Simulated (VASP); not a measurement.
# PrB6 (Pm-3m) in VASP: settings compared

Aim: see how the results for PrB6 move with the level of theory and the settings. Levels: PBE, PBEsol. Tasks: single point.

Everything below comes from runs of VASP 6.6.1. Logs are shortened: lines on timing, memory, paths and dates and some standing lists are left out, and cuts for length are marked.

## (1) The structure

It takes space group Pm-3m (No. 221, cubic). The conventional cell has a = 4.136 Å, b = 4.136 Å, c = 4.136 Å, α = 90.00°, β = 90.00°, γ = 90.00°. Pr (site symmetry m-3m) has 24 B at 3.05 Å as nearest neighbours. Around B (site symmetry 4mm) lie 5 B at 1.71 Å.

## (2) Single point, PBE, collinear spin, typed start

INCAR

```
SYSTEM = PrB6
ALGO = Fast
EDIFF = 1E-6
ENCUT = 520
GGA = PE
ISIF = 2
ISMEAR = -1
ISPIN = 2
LASPH = .TRUE.
LCHARG = .FALSE.
LMAXMIX = 6
LORBIT = 11
LREAL = .FALSE.
LWAVE = .FALSE.
MAGMOM = 2.2 0 0 0 0 0 0
NBANDS = 28
NELM = 150
PREC = Accurate
SIGMA = 0.1
```

KPOINTS

```
k-points
0
G
  4 4 4
  0 0 0
```

POSCAR

```
PrB6
1.0
    4.1362835800      0.0000000000      0.0000000000
    0.0000000000      4.1362835800      0.0000000000
    0.0000000000      0.0000000000      4.1362835800
Pr B
1 6
Direct
    0.0000000000      0.0000000000      0.0000000000
    0.5000000000      0.5000000000      0.2070000000
    0.5000000000      0.5000000000      0.7930000000
    0.2070000000      0.5000000000      0.5000000000
    0.7930000000      0.5000000000      0.5000000000
    0.5000000000      0.2070000000      0.5000000000
    0.5000000000      0.7930000000      0.5000000000
```

Potentials or basis: VASP PAW PBE potentials, release 64 (Pr, B).

Command:

```sh
$ cat potpaw_PBE.64/Pr/POTCAR potpaw_PBE.64/B/POTCAR > POTCAR
$ mpirun -np 1 vasp_std > vasp.out
```

OUTCAR:

```text
SYSTEM = PrB6
   EDIFF = 1E-6
   ENCUT = 520
   GGA = PE
   ISIF = 2
   ISMEAR = -1
   ISPIN = 2
   LASPH = .TRUE.
   LORBIT = 11
   LREAL = .FALSE.
   NELM = 150
   PREC = Accurate

 ion  position               nearest neighbor table
   1  0.000  0.000  0.000-
   2  0.500  0.500  0.207-   3 1.71   4 1.71   5 1.71   6 1.71   7 1.71
   3  0.500  0.500  0.793-   2 1.71   4 1.71   5 1.71   6 1.71   7 1.71
   4  0.207  0.500  0.500-   5 1.71   3 1.71   2 1.71   6 1.71   7 1.71
   5  0.793  0.500  0.500-   4 1.71   3 1.71   2 1.71   6 1.71   7 1.71
   6  0.500  0.207  0.500-   7 1.71   3 1.71   4 1.71   5 1.71   2 1.71
   7  0.500  0.793  0.500-   6 1.71   3 1.71   4 1.71   5 1.71   2 1.71

  LATTYP: Found a simple cubic cell.
 ALAT       =     4.1362835800

  Lattice vectors:

 A1 = (   4.1362835800,   0.0000000000,   0.0000000000)
 A2 = (   0.0000000000,   4.1362835800,   0.0000000000)
 A3 = (   0.0000000000,   0.0000000000,   4.1362835800)

Analysis of symmetry for initial positions (statically):
=====================================================================
 Subroutine PRICEL returns:
 Original cell was already a primitive cell.

 Routine SETGRP: Setting up the symmetry group for a
 simple cubic supercell.

 Subroutine GETGRP returns: Found 48 space group operations
 (whereof 48 operations were pure point group operations)
 out of a pool of 48 trial point group operations.

The static configuration has the point symmetry O_h .

Analysis of symmetry for dynamics (positions and initial velocities):
=====================================================================
 Subroutine PRICEL returns:
 Original cell was already a primitive cell.

 Routine SETGRP: Setting up the symmetry group for a
 simple cubic supercell.

 Subroutine GETGRP returns: Found 48 space group operations
 (whereof 48 operations were pure point group operations)
 out of a pool of 48 trial point group operations.

The dynamic configuration has the point symmetry O_h .

Analysis of structural, dynamic, and magnetic symmetry:
=====================================================================
 Subroutine PRICEL returns:
 Original cell was already a primitive cell.

 Routine SETGRP: Setting up the symmetry group for a
 simple cubic supercell.

 Subroutine GETGRP returns: Found 48 space group operations
 (whereof 48 operations were pure point group operations)
 out of a pool of 48 trial point group operations.

The overall configuration has the point symmetry O_h .

 Subroutine INISYM returns: Found 48 space group operations
 (whereof 48 operations are pure point group operations),
 and found     1 'primitive' translations

----------------------------------------------------------------------------------------

                                     Primitive cell

  volume of cell :      70.7670

  direct lattice vectors                    reciprocal lattice vectors
     4.136283580  0.000000000  0.000000000     0.241762921  0.000000000  0.000000000
     0.000000000  4.136283580  0.000000000     0.000000000  0.241762921  0.000000000
     0.000000000  0.000000000  4.136283580     0.000000000  0.000000000  0.241762921

  length of vectors
     4.136283580  4.136283580  4.136283580     0.241762921  0.241762921  0.241762921

  position of ions in fractional coordinates (direct lattice)
     0.000000000  0.000000000  0.000000000
     0.500000000  0.500000000  0.207000000
     0.500000000  0.500000000  0.793000000
     0.207000000  0.500000000  0.500000000
     0.793000000  0.500000000  0.500000000
     0.500000000  0.207000000  0.500000000
     0.500000000  0.793000000  0.500000000

  ion indices of the primitive-cell ions
   primitive index   ion index
                 1           1
                 2           2
                 3           3
                 4           4
                 5           5
                 6           6
[... 39 lines left out ...]
  0.500000  0.500000  0.500000      1.000000
   k-points           NKPTS =     10   k-points in BZ     NKDIM =     10   number of bands    NBANDS=     28
   number of dos      NEDOS =    301   number of ions     NIONS =      7
   total plane-waves  NPLWV =  32768
   dimension x,y,z NGX =    32 NGY =   32 NGZ =   32
   dimension x,y,z NGXF=    64 NGYF=   64 NGZF=   64
   ions per type =               1   6
   NGX,Y,Z   is equivalent  to a cutoff of  12.86, 12.86, 12.86 a.u.
   NGXF,Y,Z  is equivalent  to a cutoff of  25.72, 25.72, 25.72 a.u.
 SYSTEM =  PrB6
   PREC   = accura    normal or accurate (medium, high low for compatibility)
   ISTART =      0    job   : 0-new  1-cont  2-samecut
   ICHARG =      2    charge: 1-file 2-atom 10-const
   ISPIN  =      2    spin polarized calculation?
   LNONCOLLINEAR =      F non collinear calculations
   LSORBIT =      F    spin-orbit coupling
   LASPH  =      T    aspherical Exc in radial PAW
   ENCUT  =  520.0 eV  38.22 Ry    6.18 a.u.   7.69  7.69  7.69*2*pi/ulx,y,z
   NELM   =    150;   NELMIN=  2; NELMDL= -5     # of ELM steps
   EDIFF  = 0.1E-05   stopping-criterion for ELM
   LREAL  =      F    real-space projection
   EDIFFG = 0.1E-04   stopping-criterion for IOM
   NSW    =      0    number of steps for IOM
   IBRION =     -1    ionic relax: 0-MD 1-quasi-New 2-CG
   NFREE  =      0    steps in history (QN), initial steepest desc. (CG)
   ISIF   =      2    stress and relaxation
   ISYM   =      2    0-nonsym 1-usesym 2-fastsym
   POTIM  = 0.5000    time-step for ionic-motion
   TEBEG  =    0.0;   TEEND  =   0.0 temperature during run
   PSTRESS=    0.0 pullay stress
   NELECT =      31.0000    total number of electrons
   NUPDOWN=      -1.0000    fix difference up-down
   EMIN   =  10.00;   EMAX   =-10.00  energy-range for DOS
   EFERMI =   0.00;   METHOD = LEGACY
   ISMEAR =    -1;   SIGMA  =   0.10  broadening in eV -4-tet -1-fermi 0-gaus
   EFERMI_NEDOS =   21; number of points for ismear=-14 and -15
   IALGO  =     68    algorithm
   IMIX   =      4    mixing-type and parameters
     AMIX     =   0.40;   BMIX     =  1.00
     AMIX_MAG =   1.60;   BMIX_MAG =  1.00
  volume/ion in A,a.u.               =      10.11        68.22
  Fermi-wavevector in a.u.,A,eV,Ry     =   1.243326  2.349546 21.032703  1.545860
  Thomas-Fermi vector in A             =   2.377642
   LORBIT       =     11    0 simple, 1 ext, 2 COOP (PROOUT), +10 PAW based schemes
   GGA     = PE    functional components
   LHFCALC =     F    Hartree Fock is set to
   AEXX    =    0.0000 exact exchange contribution
   IVDW    =     0    specifies the selected vdW correction
   LEPSILON=     F    determine dielectric tensor
   LRPA    =     F    only Hartree local field effects (RPA)
 spin polarized calculation
 RMM-DIIS sequential band-by-band and
  energy-cutoff  :      520.00
  volume of cell :       70.77
 maximum number of plane-waves:      1935
 NGX is ok and might be reduce to    32
   NGX = 15   NGY = 15   NGZ = 15

 number of electron      30.9999998 magnetization       2.3582119

 Free energy of the ion-electron system (eV)
  ---------------------------------------------------
  ext. energy  EPLUGINS =         0.00000000
  ---------------------------------------------------
  free energy    TOTEN  =       -49.31813601 eV

  energy without entropy =      -49.00300157  energy(sigma->0) =      -49.16056879

 E-fermi :   7.2663     XC(G=0): -11.3434

 val. band max:        7.2537906025   @ k =   0.2500   0.0000   0.0000
 cond. band min:       7.2733638925   @ k =   0.5000   0.5000   0.5000
 fundamental gap:      0.0195732900
 Fermi energy:         7.2662640534

 spin component 1

 k-point     1 :       0.0000    0.0000    0.0000
  band No.  band energies     occupation
      1     -28.9694      1.00000
      2     -10.9787      1.00000
      3     -10.9787      1.00000
      4     -10.9787      1.00000
      5      -8.5947      1.00000
      6      -0.7008      1.00000
[... 289 lines left out ...]
     26      14.5587      0.00000
     27      14.6958      0.00000
 Fermi energy:         7.2662640534

 spin component 2

 k-point     1 :       0.0000    0.0000    0.0000
  band No.  band energies     occupation
      1     -27.9175      1.00000
      2     -10.2028      1.00000
      3     -10.2028      1.00000
      4     -10.2028      1.00000
      5      -8.5870      1.00000
      6      -0.6411      1.00000
[... 289 lines left out ...]
     26      14.7544      0.00000
     27      14.7612      0.00000
 [bands above 27 left out]

------------------------ aborting loop because EDIFF is reached ----------------------------------------

  FORCE on cell =-STRESS in cart. coord.  units (eV):
  Direction    XX          YY          ZZ          XY          YZ          ZX
  --------------------------------------------------------------------------------------
  -------------------------------------------------------------------------------------
  Total        0.8156685      0.8156685      0.8156685      0.0000000      0.0000000     -0.0000000
  in kB       18.4668729     18.4668729     18.4668729      0.0000000      0.0000000     -0.0000000
  external PRESSURE =      18.4668729 kB  Pullay stress =       0.0000000 kB

 VOLUME and BASIS-vectors are now :
 -----------------------------------------------------------------------------
  energy-cutoff  :      520.00
  volume of cell :       70.77
      direct lattice vectors                 reciprocal lattice vectors
     4.136283580  0.000000000  0.000000000     0.241762921  0.000000000  0.000000000
     0.000000000  4.136283580  0.000000000     0.000000000  0.241762921  0.000000000
     0.000000000  0.000000000  4.136283580     0.000000000  0.000000000  0.241762921

 POSITION                                       TOTAL-FORCE (eV/Angst)
 -----------------------------------------------------------------------------------
      0.00000      0.00000      0.00000         0.000000      0.000000      0.000000
      2.06814      2.06814      0.85621        -0.000000     -0.000000     -1.999627
      2.06814      2.06814      3.28007         0.000000      0.000000      1.999627
      0.85621      2.06814      2.06814        -1.999627      0.000000      0.000000
      3.28007      2.06814      2.06814         1.999627     -0.000000     -0.000000
      2.06814      0.85621      2.06814         0.000000     -1.999627      0.000000
      2.06814      3.28007      2.06814         0.000000      1.999627     -0.000000
 -----------------------------------------------------------------------------------
    total drift:                                0.000000     -0.000000     -0.000000

  FREE ENERGIE OF THE ION-ELECTRON SYSTEM (eV)
  ---------------------------------------------------
  free  energy   TOTEN  =       -49.3181360146 eV

  energy  without entropy=      -49.0030015652  energy(sigma->0) =      -49.16056879

 total charge

# of ion       s       p       d       f       tot
--------------------------------------------------
    1        1.944   5.370   0.398   2.256   9.968
    2        0.699   1.399   0.000   0.000   2.098
    3        0.699   1.399   0.000   0.000   2.098
    4        0.699   1.399   0.000   0.000   2.098
    5        0.699   1.399   0.000   0.000   2.098
    6        0.699   1.399   0.000   0.000   2.098
    7        0.699   1.399   0.000   0.000   2.098
--------------------------------------------------
tot          6.139  13.765   0.398   2.256  22.558

 magnetization (x)

# of ion       s       p       d       f       tot
--------------------------------------------------
    1       -0.020  -0.042   0.033   2.116   2.087
    2       -0.002  -0.002   0.000   0.000  -0.004
    3       -0.002  -0.002   0.000   0.000  -0.004
    4       -0.002  -0.002   0.000   0.000  -0.004
    5       -0.002  -0.002   0.000   0.000  -0.004
    6       -0.002  -0.002   0.000   0.000  -0.004
    7       -0.002  -0.002   0.000   0.000  -0.004
--------------------------------------------------
tot         -0.030  -0.057   0.033   2.116   2.062
```

Wall time 94 s (1 thread of AMD EPYC 9R45 (Zen 5), shared host); peak memory 0.2 GiB.

What came out:

| Quantity | Value |
| --- | --- |
| Free energy | -49.3181 eV |
| Pressure | 1.8 GPa |
| Largest force | 2.000 eV/Å |
| Band gap on the k mesh | none (metal or under the smearing width) |
| Net moment | 2.36 μB per cell |
| Site moments | Pr +2.09; B -0.00 μB |
| Valence electrons inside the program's atomic spheres | Pr 9.97; B 2.10 |

Forces in eV/Å, atoms in the order of the input:
```
Pr   0.000  0.000  0.000
B    0.000  0.000 -2.000
B    0.000  0.000  2.000
B   -2.000  0.000  0.000
B    2.000  0.000  0.000
B    0.000 -2.000  0.000
B    0.000  2.000  0.000
```

Levels at points of the mesh, in eV from the Fermi level:
Spin up:
| k point | band 12 | band 13 | band 14 | band 15 | band 16 | band 17 | band 18 | band 19 | band 20 | band 21 |
| --- | --- | --- | --- | --- | --- | --- | --- | --- | --- | --- |
| (0.00, 0.00, 0.00) | -1.90 | -1.90 | -1.90 | -0.40 | -0.40 | -0.40 | 0.07 | 0.15 | 0.15 | 0.15 |
| (0.50, 0.00, 0.00) | -3.45 | -2.85 | -2.10 | -1.66 | -0.12 | 0.11 | 0.11 | 0.26 | 0.29 | 0.29 |
| (0.50, 0.50, 0.00) | -4.27 | -2.59 | -2.59 | -0.17 | -0.17 | 0.12 | 0.13 | 0.20 | 0.20 | 0.20 |
| (0.50, 0.50, 0.50) | -2.20 | -2.20 | -2.20 | -0.08 | 0.01 | 0.01 | 0.01 | 0.06 | 0.06 | 0.06 |
Spin down:
```csv
k point,band 10,band 11,band 12,band 13,band 14,band 15,band 16,band 17,band 18,band 19
"(0.00, 0.00, 0.00)",-6.39,-6.39,-1.86,-1.86,-1.86,0.57,0.57,0.57,1.41,1.79
"(0.50, 0.00, 0.00)",-5.88,-3.37,-3.37,-2.84,-1.82,-1.54,1.43,1.61,1.61,1.74
"(0.50, 0.50, 0.00)",-5.96,-4.21,-4.21,-2.57,-2.57,1.14,1.14,1.55,1.62,1.70
"(0.50, 0.50, 0.50)",-4.69,-4.69,-2.20,-2.20,-2.20,1.11,1.51,1.51,1.51,1.63
```

Caveat: the k mesh is coarse (spacing up to 0.38 Å⁻¹), so the values aren't converged; the magnetic or orbital state may not be the lowest; spin-orbit coupling is left out, which moves the levels of the heavy elements; without U or exact exchange the f levels are misplaced, which can shift volumes; forces of over 1 eV/Å show positions far from the minimum, so gaps and moduli don't describe the material at rest. The state reached can hang on the start; a lower one may exist.

## (3) Single point, PBEsol, collinear spin, typed start

INCAR

```
SYSTEM = PrB6
PREC     = Accurate       ! precision mode
ENCUT    = 520            ! plane-wave cutoff, eV
EDIFF    = 1E-6           ! SCF threshold, eV
ISMEAR   = -1             ! smearing method
SIGMA    = 0.1            ! smearing width, eV
LREAL    = .False.        ! projectors in reciprocal space
LASPH    = .True.         ! aspherical terms in the spheres
NELM     = 150            ! most SCF steps
ALGO     = Normal         ! electronic algorithm
ISIF     = 2              ! what is computed and relaxed
LWAVE    = .False.        ! write WAVECAR
LCHARG   = .False.        ! write CHGCAR
ISPIN    = 2              ! spin polarisation
MAGMOM   = 2.2 0 0 0 0 0 0 ! initial moments
LORBIT   = 11             ! projections on sites
LMAXMIX  = 6              ! l up to which the mixer works
GGA      = PS             ! functional
NBANDS   = 28             ! bands
```

KPOINTS

```
regular mesh
0
Gamma
  4 4 4
  0 0 0
```

POSCAR is that of step 2.

Potentials or basis: VASP PAW PBE potentials, release 64 (Pr, B).

Command:

```sh
$ cat potpaw_PBE.64/Pr/POTCAR potpaw_PBE.64/B/POTCAR > POTCAR
$ mpirun -np 1 vasp_std > vasp.out
```

It took 56 s on 1 thread of AMD EPYC 9R45 (Zen 5), shared host; peak memory 0.19 GiB.

It converged, with:

```yaml
Free_energy: -51.3105 eV
Pressure: -3.2 GPa
Largest_force: 2.151 eV/Å
Band_gap_on_the_k_mesh: none (metal or under the smearing width)
Net_moment: 0.00 μB per cell
Valence_electrons_inside_the_program's_atomic_spheres: Pr 9.86; B 2.09
```

Forces in eV/Å, atoms in the order of the input:
```
Pr   0.000  0.000  0.000
B    0.000  0.000 -2.151
B    0.000  0.000  2.151
B   -2.151  0.000  0.000
B    2.151  0.000  0.000
B    0.000 -2.151  0.000
B    0.000  2.151  0.000
```

Levels at points of the mesh, in eV from the Fermi level:
Spin up:
| k point | band 12 | band 13 | band 14 | band 15 | band 16 | band 17 | band 18 | band 19 |
| --- | --- | --- | --- | --- | --- | --- | --- | --- |
| (0.00, 0.00, 0.00) | -1.87 | -1.87 | -1.87 | -0.30 | -0.30 | -0.30 | 0.15 | 0.34 |
| (0.50, 0.00, 0.00) | -3.41 | -2.80 | -2.04 | -1.62 | 0.07 | 0.25 | 0.25 | 0.39 |
| (0.50, 0.50, 0.00) | -4.24 | -2.55 | -2.55 | 0.00 | 0.00 | 0.25 | 0.28 | 0.31 |
| (0.50, 0.50, 0.50) | -2.16 | -2.16 | -2.16 | 0.00 | 0.18 | 0.18 | 0.18 | 0.20 |
Spin down:
```tsv
k point	band 13	band 14	band 15	band 16	band 17	band 18
(0.00, 0.00, 0.00)	-1.87	-1.87	-0.30	-0.30	-0.30	0.15
(0.50, 0.00, 0.00)	-2.80	-2.04	-1.62	0.07	0.25	0.25
(0.50, 0.50, 0.00)	-2.55	-2.55	0.00	0.00	0.25	0.28
(0.50, 0.50, 0.50)	-2.16	-2.16	0.00	0.18	0.18	0.18
```

Caveat: the k mesh is coarse (spacing up to 0.38 Å⁻¹), so the values aren't converged; the magnetic or orbital state may not be the lowest; the PAW data sets were made with another functional, which shifts forces and pressure a little; spin-orbit coupling is left out, which moves the levels of the heavy elements; without U or exact exchange the f levels are misplaced, which can shift volumes.

(Part 1 of 2 ends here.)
